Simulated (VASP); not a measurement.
# RbPrSn (P-6m2) in VASP: relaxation of cell and atoms with PBE

Aim: the relaxation of cell and atoms of RbPrSn with PBE.

All numbers are computed with VASP 6.6.1; they aren't measurements. Logs are shortened: lines on timing, memory, paths and dates and some standing lists are left out, and cuts for length are marked.

### 1 The cell of the first run

Symmetry: P-6m2, No. 187, hexagonal system. Conventional cell: a = 5.784 Å, b = 5.784 Å, c = 3.695 Å, α = 90.00°, β = 90.00°, γ = 120.00°. Rb (site symmetry -6m2) has 3 Sn at 3.34 Å and 2 Rb at 3.70 Å and 6 Pr at 3.82 Å within 4.4 Å. Pr (site symmetry -6m2) has 2 Pr at 3.70 Å and 6 Rb at 3.82 Å and 6 Sn at 3.82 Å within 4.9 Å. Within 4.4 Å of Sn (site symmetry -6m2) lie 3 Rb at 3.34 Å and 2 Sn at 3.70 Å and 6 Pr at 3.82 Å.

The cell was generated, and may not be a known phase.

### 2 Relaxation of cell and atoms, PBE

The input, INCAR:

```
PREC = Accurate ; ENCUT = 600
EDIFF = 1E-6 ; ISMEAR = 0
SIGMA = 0.1 ; LREAL = False
LASPH = True ; NELM = 100
ALGO = Normal ; ISIF = 3
LWAVE = False ; LCHARG = False
GGA = PE ; IBRION = 2
NSW = 90 ; EDIFFG = -0.04
```

The input, KPOINTS:

```
regular mesh
0
Gamma
  3 3 6
```

The input, POSCAR:

```
RbPrSn
1.0
    5.7835219475      0.0000000000      0.0000000000
   -2.8917609738      5.0086769299      0.0000000000
    0.0000000000      0.0000000000      3.6953030932
Rb Pr Sn
1 1 1
Direct
    0.3333333333      0.6666666667      0.5000000000
    0.0000000000      0.0000000000      0.0000000000
    0.6666666667      0.3333333333      0.5000000000
```

Potentials or basis: VASP PAW PBE potentials, release 64 (Rb_sv, Pr, Sn_d).

Command:

```bash
$ cat potpaw_PBE.64/Rb_sv/POTCAR potpaw_PBE.64/Pr/POTCAR potpaw_PBE.64/Sn_d/POTCAR > POTCAR
$ mpirun -np 1 vasp_std > vasp.out
```

OUTCAR:

```text
PREC = Accurate
   ENCUT = 600
   EDIFF = 1E-6
   ISMEAR = 0
   LREAL = False
   LASPH = True
   NELM = 100
   ISIF = 3
   GGA = PE
   IBRION = 2
   NSW = 90
   EDIFFG = -0.04

 ion  position               nearest neighbor table
   1  0.333  0.667  0.500-   3 3.34   3 3.34   3 3.34   2 3.82   2 3.82   2 3.82   2 3.82   2 3.82
                             2 3.82
   2  0.000  0.000  0.000-   1 3.82   1 3.82   1 3.82   1 3.82   1 3.82   1 3.82
   3  0.667  0.333  0.500-   1 3.34   1 3.34   1 3.34

  LATTYP: Found a hexagonal cell.
 ALAT       =     5.7835219475
 C/A-ratio  =     0.6389364693

  Lattice vectors:

 A1 = (   5.7835219475,   0.0000000000,   0.0000000000)
 A2 = (  -2.8917609738,   5.0086769299,   0.0000000000)
 A3 = (   0.0000000000,   0.0000000000,   3.6953030932)

Analysis of symmetry for initial positions (statically):
=====================================================================
 Subroutine PRICEL returns:
 Original cell was already a primitive cell.

 Routine SETGRP: Setting up the symmetry group for a
 hexagonal supercell.

 Subroutine GETGRP returns: Found 12 space group operations
 (whereof 12 operations were pure point group operations)
 out of a pool of 24 trial point group operations.

The static configuration has the point symmetry D_3h.

Analysis of symmetry for dynamics (positions and initial velocities):
=====================================================================
 Subroutine PRICEL returns:
 Original cell was already a primitive cell.

 Routine SETGRP: Setting up the symmetry group for a
 hexagonal supercell.

 Subroutine GETGRP returns: Found 12 space group operations
 (whereof 12 operations were pure point group operations)
 out of a pool of 24 trial point group operations.

The dynamic configuration has the point symmetry D_3h.

 Subroutine INISYM returns: Found 12 space group operations
 (whereof 12 operations are pure point group operations),
 and found     1 'primitive' translations

----------------------------------------------------------------------------------------

[... 85 lines left out ...]
   IBRION =      2    ionic relax: 0-MD 1-quasi-New 2-CG
   NFREE  =      1    steps in history (QN), initial steepest desc. (CG)
   ISIF   =      3    stress and relaxation
   ISYM   =      2    0-nonsym 1-usesym 2-fastsym
   POTIM  = 0.5000    time-step for ionic-motion
   TEBEG  =    0.0;   TEEND  =   0.0 temperature during run
   PSTRESS=    0.0 pullay stress
   NELECT =      36.0000    total number of electrons
   NUPDOWN=      -1.0000    fix difference up-down
   EMIN   =  10.00;   EMAX   =-10.00  energy-range for DOS
   EFERMI =   0.00;   METHOD = LEGACY
   ISMEAR =     0;   SIGMA  =   0.10  broadening in eV -4-tet -1-fermi 0-gaus
   EFERMI_NEDOS =   21; number of points for ismear=-14 and -15
   IALGO  =     38    algorithm
   IMIX   =      4    mixing-type and parameters
     AMIX     =   0.40;   BMIX     =  1.00
     AMIX_MAG =   1.60;   BMIX_MAG =  1.00
  volume/ion in A,a.u.               =      35.68       240.79
  Fermi-wavevector in a.u.,A,eV,Ry     =   1.138467  2.151391 17.634613  1.296107
  Thomas-Fermi vector in A             =   2.275172
   LORBIT       =      0    0 simple, 1 ext, 2 COOP (PROOUT), +10 PAW based schemes
   GGA     = PE    functional components
   LHFCALC =     F    Hartree Fock is set to
   AEXX    =    0.0000 exact exchange contribution
   IVDW    =     0    specifies the selected vdW correction
   LEPSILON=     F    determine dielectric tensor
   LRPA    =     F    only Hartree local field effects (RPA)
 conjugate gradient relaxation of ions
 non-spin polarized calculation
 Gauss-broadening in eV      SIGMA  =   0.10
  energy-cutoff  :      600.00
  volume of cell :      107.04
 maximum number of plane-waves:      3627
 NGX is ok and might be reduce to    48
   NGX = 23   NGY = 23   NGZ = 15

--------------------------------------- Ionic step        1  -------------------------------------------

 number of electron      35.9999996 magnetization

 Free energy of the ion-electron system (eV)
  ---------------------------------------------------
  ext. energy  EPLUGINS =         0.00000000
  ---------------------------------------------------
  free energy    TOTEN  =        -8.91954789 eV

  energy without entropy =       -8.77638012  energy(sigma->0) =       -8.84796400

------------------------ aborting loop because EDIFF is reached ----------------------------------------

  FORCE on cell =-STRESS in cart. coord.  units (eV):
  Direction    XX          YY          ZZ          XY          YZ          ZX
  --------------------------------------------------------------------------------------
  -------------------------------------------------------------------------------------
  Total        0.6887999      0.6887999     -2.0686287     -0.0000000     -0.0000000      0.0000000
  in kB       10.3095131     10.3095131    -30.9619038     -0.0000000     -0.0000000      0.0000000
  external PRESSURE =      -3.4476259 kB  Pullay stress =       0.0000000 kB
[... 61 lines left out ...]
--------------------------------------- Ionic step        3  -------------------------------------------

 number of electron      36.0000005 magnetization

------------------------ aborting loop EDIFF was not reached (unconverged)  ----------------------------

  FORCE on cell =-STRESS in cart. coord.  units (eV):
  Direction    XX          YY          ZZ          XY          YZ          ZX
  --------------------------------------------------------------------------------------
  -------------------------------------------------------------------------------------
  Total        0.0530457      0.0530457     -0.1798255     -0.0000000      0.0000000      0.0000000
  in kB        0.8157998      0.8157998     -2.7655705     -0.0000000      0.0000000      0.0000000
  external PRESSURE =      -0.3779903 kB  Pullay stress =       0.0000000 kB
[... 24 lines left out ...]
--------------------------------------- Ionic step        4  -------------------------------------------

 number of electron      36.0000007 magnetization

 Free energy of the ion-electron system (eV)
  ---------------------------------------------------
  ext. energy  EPLUGINS =         0.00000000
  ---------------------------------------------------
  free energy    TOTEN  =        -9.03539999 eV

  energy without entropy =       -8.88301050  energy(sigma->0) =       -8.95920525

 E-fermi :   5.0486     XC(G=0):  -9.1731

 val. band max:        5.0457753429   @ k =   0.3333   0.0000   0.1667
 cond. band min:       5.0490270747   @ k =   0.3333   0.0000   0.3333
 fundamental gap:      0.0032517317
 Fermi energy:         5.0485744653

 k-point     1 :       0.0000    0.0000    0.0000
  band No.  band energies     occupation
      1     -31.2114      2.00000
      2     -23.3844      2.00000
      3     -16.0608      2.00000
      4     -15.9560      2.00000
      5     -15.9560      2.00000
      6     -15.9411      2.00000
[... 319 lines left out ...]
  FREE ENERGIE OF THE ION-ELECTRON SYSTEM (eV)
  ---------------------------------------------------
  free  energy   TOTEN  =        -9.0353999939 eV

  energy  without entropy=       -8.8830105010  energy(sigma->0) =       -8.95920525

 reached required accuracy - stopping structural energy minimisation
```

OSZICAR:

```text
N       E                     dE             d eps       ncg     rms          rms(c)
DAV:   1     0.405562348570E+03    0.40556E+03   -0.17379E+04   528   0.305E+03
DAV:   2     0.454533212880E+02   -0.36011E+03   -0.35485E+03   784   0.539E+02
DAV:   3    -0.455481352838E+01   -0.50008E+02   -0.49747E+02   802   0.254E+02
[... 220 lines left out ...]
DAV:  27    -0.903539891830E+01    0.27613E-05   -0.23220E-05   474   0.221E-02    0.272E-02
DAV:  28    -0.903539995743E+01   -0.10391E-05   -0.14668E-05   444   0.187E-02    0.437E-02
DAV:  29    -0.903539901367E+01    0.94376E-06   -0.15691E-05   414   0.158E-02    0.292E-02
DAV:  30    -0.903540032471E+01   -0.13110E-05   -0.10373E-05   378   0.135E-02    0.394E-02
DAV:  31    -0.903539999385E+01    0.33086E-06   -0.93703E-06   360   0.118E-02
   4 F= -.90354000E+01 E0= -.89592052E+01  d E =-.115852E+00
```

Run time: 6.6 min. Hardware: 1 thread of Intel Xeon 6975P-C (Granite Rapids), shared host; peak memory 0.29 GiB.

Results:

```yaml
Free_energy: -9.0354 eV
Relaxed_volume: 34.65 Å³/atom
Relaxed_cell: a = 5.932 Å, b = 5.932 Å, c = 3.411 Å, α = 90.00°, β = 90.00°, γ = 120.00°
Space_group_after_relaxing_to_0.1_Å: P-6m2 (No. 187)
Energy_gained_by_relaxing: 38.6 meV/atom
Ionic_steps: 4
Pressure_after_relaxing: -0.2 GPa
Band_gap_on_the_k_mesh: zero (bands 18 and 19 overlap by 0.07 eV)
```

Step by step:
```tsv
step	energy change (eV)	largest force (eV/Å)	pressure (GPa)	volume (Å³)
1	0.0000	0.0000	-0.34	107.04
2	-0.0731	0.0000	-0.48	105.79
3	-0.1148	0.0000	-0.04	104.18
4	-0.1159	0.0000	-0.18	103.94
```

Final structure:
```yaml
crystal:
  lattice:
    - [5.93162, 0.00000, 0.00000]
    - [-2.96581, 5.13693, 0.00000]
    - [0.00000, 0.00000, 3.41112]
  atoms:
    - { symbol: Rb, position: [0.33333, 0.66667, 0.50000] }
    - { symbol: Pr, position: [0.00000, 0.00000, 0.00000] }
    - { symbol: Sn, position: [0.66667, 0.33333, 0.50000] }
```

Levels at points of the mesh, in eV from the Fermi level:
| k point | band 13 | band 14 | band 15 | band 16 | band 17 | band 18 | band 19 | band 20 | band 21 | band 22 |
| --- | --- | --- | --- | --- | --- | --- | --- | --- | --- | --- |
| (0.00, 0.00, 0.00) | -12.03 | -7.84 | -1.82 | -1.82 | -0.95 | -0.10 | 0.02 | 0.02 | 0.04 | 0.23 |
| (0.00, 0.00, 0.50) | -12.39 | -5.59 | -2.72 | -1.24 | -1.24 | 0.07 | 0.07 | 0.07 | 0.17 | 0.21 |

Caveat: the k points lie up to 0.41 Å⁻¹ apart in the final cell; the highest band is partly filled, so the run has too few bands; spin-orbit coupling is left out, which moves the levels of the heavy elements; semilocal functionals describe open f shells poorly, which spoils levels, moments and volumes. Spin polarisation is off, so any magnetic state and its effect on volume and gap are missing.
